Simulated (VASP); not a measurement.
# Lattice of CsAu across functionals and dispersion corrections, part 3 of 3

Which functional gives the lattice of CsAu as experiment finds it, and is a dearer one worth its cost? The start is a cell from a database of measured crystal structures.

VASP 6.6.1, plane waves and PAW; the level of theory is named at each step.

So far. Step 3 (Relaxation with LDA): It ends at 33.27 Å³/atom, -13.8 % from the start, with 0.02 GPa left. The conventional cell has a = 4.052 Å. That is far more than a functional's usual error. Step 4 (Relaxation with PBE): It ends at 41.84 Å³/atom, +8.4 % from the start, with -0.01 GPa left. The conventional cell has a = 4.374 Å.

## (5) Relaxation with r2SCAN (continued)

Level of this step: r2SCAN; plane waves and PAW (Cs_sv, Au) (VASP).

Parts of OUTCAR (step 5):

```text
  Total        0.0086050      0.0086050      0.0086050      0.0000000      0.0000000     -0.0000000
  in kB        0.1763097      0.1763097      0.1763097      0.0000000      0.0000000     -0.0000000
  external PRESSURE =       0.1763097 kB  Pullay stress =       0.0000000 kB

 POSITION                                       TOTAL-FORCE (eV/Angst)
 -----------------------------------------------------------------------------------
      2.13812      2.13812      2.13812        -0.000000     -0.000000      0.000000
      0.00000      0.00000      0.00000         0.000000      0.000000      0.000000
 -----------------------------------------------------------------------------------
    total drift:                                0.000000      0.000000     -0.000000

  FREE ENERGIE OF THE ION-ELECTRON SYSTEM (eV)
  ---------------------------------------------------
  free  energy   TOTEN  =       -76.3451599491 eV

  energy  without entropy=      -76.3451599491  energy(sigma->0) =      -76.34515995

[... 2 parts as in an earlier step ...]

[... 2 further parts left out ...]
[key lines of the parts left out:]
E-fermi :   2.2344
```

Relaxation path:

```
step  energy less that of the first step (eV)  largest force (eV/Å)  pressure (GPa)  volume (Å³)
   1                                   0.0000                0.0000            0.25        77.20
   2                                  -0.0006                0.0000            0.08        77.88
   3                                  -0.0007                0.0000            0.02        78.20
```

```
conventional cell, symmetrised  before  after  change
                         a (Å)   4.258  4.276  +0.4 %
                         b (Å)   4.258  4.276  +0.4 %
                         c (Å)   4.258  4.276  +0.4 %
              volume (Å³/atom)   38.60  39.10  +1.3 %
```

The relaxed structure:

```
Cs Au
1.0
     4.27624    0.00000    0.00000
     0.00000    4.27624    0.00000
     0.00000    0.00000    4.27624
Cs Au
1 1
Cartesian
  2.1381 2.1381 2.1381
  0.0000 0.0000 0.0000
```

It ends at 39.10 Å³/atom, +1.3 % from the start, with 0.02 GPa left. The conventional cell has a = 4.276 Å.

## (6) Relaxation with PBEsol + D3(BJ)

This step: PBEsol with D3(BJ); plane waves and PAW (Cs_sv, Au) (VASP 6.6.1).

A dispersion term adds the long-range attraction that semilocal functionals lack. D3 with Becke-Johnson damping keeps a finite attraction at short range.

INCAR reads:

```
SYSTEM = CsAu
PREC = Accurate
ENCUT = 520
EDIFF = 1E-06
NELM = 100
ISMEAR = -1
SIGMA = 0.05
LREAL = .FALSE.
ALGO = Normal
GGA = PS
IVDW = 12
NBANDS = 16
LASPH = .TRUE.
LORBIT = 11
LWAVE = .FALSE.
LCHARG = .FALSE.
KPAR = 2
IBRION = 2
NSW = 60
ISIF = 3
EDIFFG = -0.01
```

POSCAR reads:

```
CsAu
1.0
    4.2580000000      0.0000000000      0.0000000000
    0.0000000000      4.2580000000      0.0000000000
    0.0000000000      0.0000000000      4.2580000000
Cs Au
1 1
Direct
    0.5000000000      0.5000000000      0.5000000000
    0.0000000000      0.0000000000      0.0000000000
```

KPOINTS reads:

```
Automatic mesh
0
Gamma
5 5 5
0 0 0
```

The projector-augmented-wave data sets are Cs_sv and Au (PBE family, release 64).

The run is started by

```bash
> mpirun -np 2 vasp_std
```

Output:

```text
[banner, memory and clock lines left out]
running    2 mpi-ranks, on    1 nodes
[...]
[... a notice as in an earlier step ...]

 LDA part: xc-table for (Slater+PW92), standard interpolation
 POSCAR, INCAR and KPOINTS ok, starting setup
[...]
entering main loop
       N       E                     dE             d eps       ncg     rms          rms(c)
[... 12 cycles as in an earlier step ...]
   1 F= -.58218111E+01 E0= -.58218111E+01  d E =-.582181E+01
[... from here on, the cycles between the ionic steps are left out ...]
   2 F= -.58902436E+01 E0= -.58902436E+01  d E =-.684325E-01
   3 F= -.59184740E+01 E0= -.59184740E+01  d E =-.966629E-01
   4 F= -.59190148E+01 E0= -.59190148E+01  d E =-.972037E-01
[...]
reached required accuracy - stopping structural energy minimisation
```

Run time: 31 s. Hardware: 2 MPI ranks of AMD EPYC 7R43, shared host; peak memory 0.33 GiB.

OUTCAR, selected parts (step 6):

```text
 Edisp (eV)   -0.73088

 Edisp (eV)   -0.74150

  Total       0.01963     0.01963     0.01963     0.00000     0.00000     0.00000
  in kB       0.48108     0.48108     0.48108     0.00000     0.00000     0.00000
  external pressure =        0.48 kB  Pullay stress =        0.00 kB

 POSITION                                       TOTAL-FORCE (eV/Angst)
 -----------------------------------------------------------------------------------
      2.01418      2.01418      2.01418        -0.000000      0.000000      0.000000
      0.00000      0.00000      0.00000         0.000000     -0.000000      0.000000
 -----------------------------------------------------------------------------------
    total drift:                                0.000000      0.000000     -0.000000

  FREE ENERGIE OF THE ION-ELECTRON SYSTEM (eV)
  ---------------------------------------------------
  free  energy   TOTEN  =        -5.9190148079 eV

  energy  without entropy=       -5.9190148078  energy(sigma->0) =       -5.91901481

[... 2 parts as in an earlier step ...]

[... 2 further parts left out ...]
[key lines of the parts left out:]
E-fermi :   3.2890
```

It ends at 32.69 Å³/atom, -15.3 % from the start, with 0.05 GPa left. The conventional cell has a = 4.028 Å. That is far more than a functional's usual error. Against plain PBEsol, the dispersion term moves a by -3.3 %.

## (7) The cells as a table

This step: relaxed cells at several levels; plane waves and PAW (VASP 6.6.1).

No new run; the numbers come from the runs before.

Lengths are those of the conventional cell; cost is the wall time of each run, as given at its step, times its ranks, without the set-up around it. Results by level, by row:

```
          level  volume (Å³/atom)  change from the start (%)  a (Å)  cost (core minutes)
         PBEsol             36.11                       -6.5  4.164                 1.03
            LDA             33.27                      -13.8  4.052                0.733
            PBE             41.84                        8.4  4.374                 1.03
         r2SCAN              39.1                        1.3  4.276                 2.77
PBEsol + D3(BJ)             32.69                      -15.3  4.028                 1.03
```

## (8) Results

```
volume, PBEsol          : 36.11 Å³/atom
volume, LDA             : 33.27 Å³/atom
volume, PBE             : 41.84 Å³/atom
volume, r2SCAN          : 39.10 Å³/atom
volume, PBEsol + D3(BJ) : 32.69 Å³/atom
```

For CsAu the levels give volumes between 32.69 Å³/atom (PBEsol + D3(BJ)) and 41.84 Å³/atom (PBE), a spread of 28.0 %, while the cost of the finished runs spans a factor of 3.8. Against the volume of the start, a cell from experiment, r2SCAN comes nearest (+1.3 %) and PBEsol + D3(BJ) lies farthest (-15.3 %); thermal expansion is in that cell alone. Within 2 % of it: r2SCAN. The costs hold the number of ionic steps as well as the price of the functional. Adding D3(BJ) to PBEsol changes the volume by -9.5 % (a by -3.3 %). Within 0.02 Å all end in space group Pm-3m; the runs can't lower the symmetry of the start. Spin-orbit coupling is left out. Each is a single relaxation on the plane waves of the start cell, so larger changes of volume carry a basis-set error that was not tested here. Zero-point and thermal expansion are not included.

[Lines on the potential files, build, host, timing and source positions are cut from VASP's logs without a mark.]

[Logs are printed without paths, hosts, clocks, repeated set-up lines and the standing remarks that a program may print on its own settings, such as how far it seeks lower states.]

[Hosts, paths, dates, database ids (printed as entryN), source tags and the programs' standing remarks are cut or masked in the printed files.]

[A measured line is paired with the nearest computed mode of its activity, which favours agreement.]

[In band tables of VASP the shares of atoms and orbitals are scaled to a sum of 1 inside the atoms' spheres.]
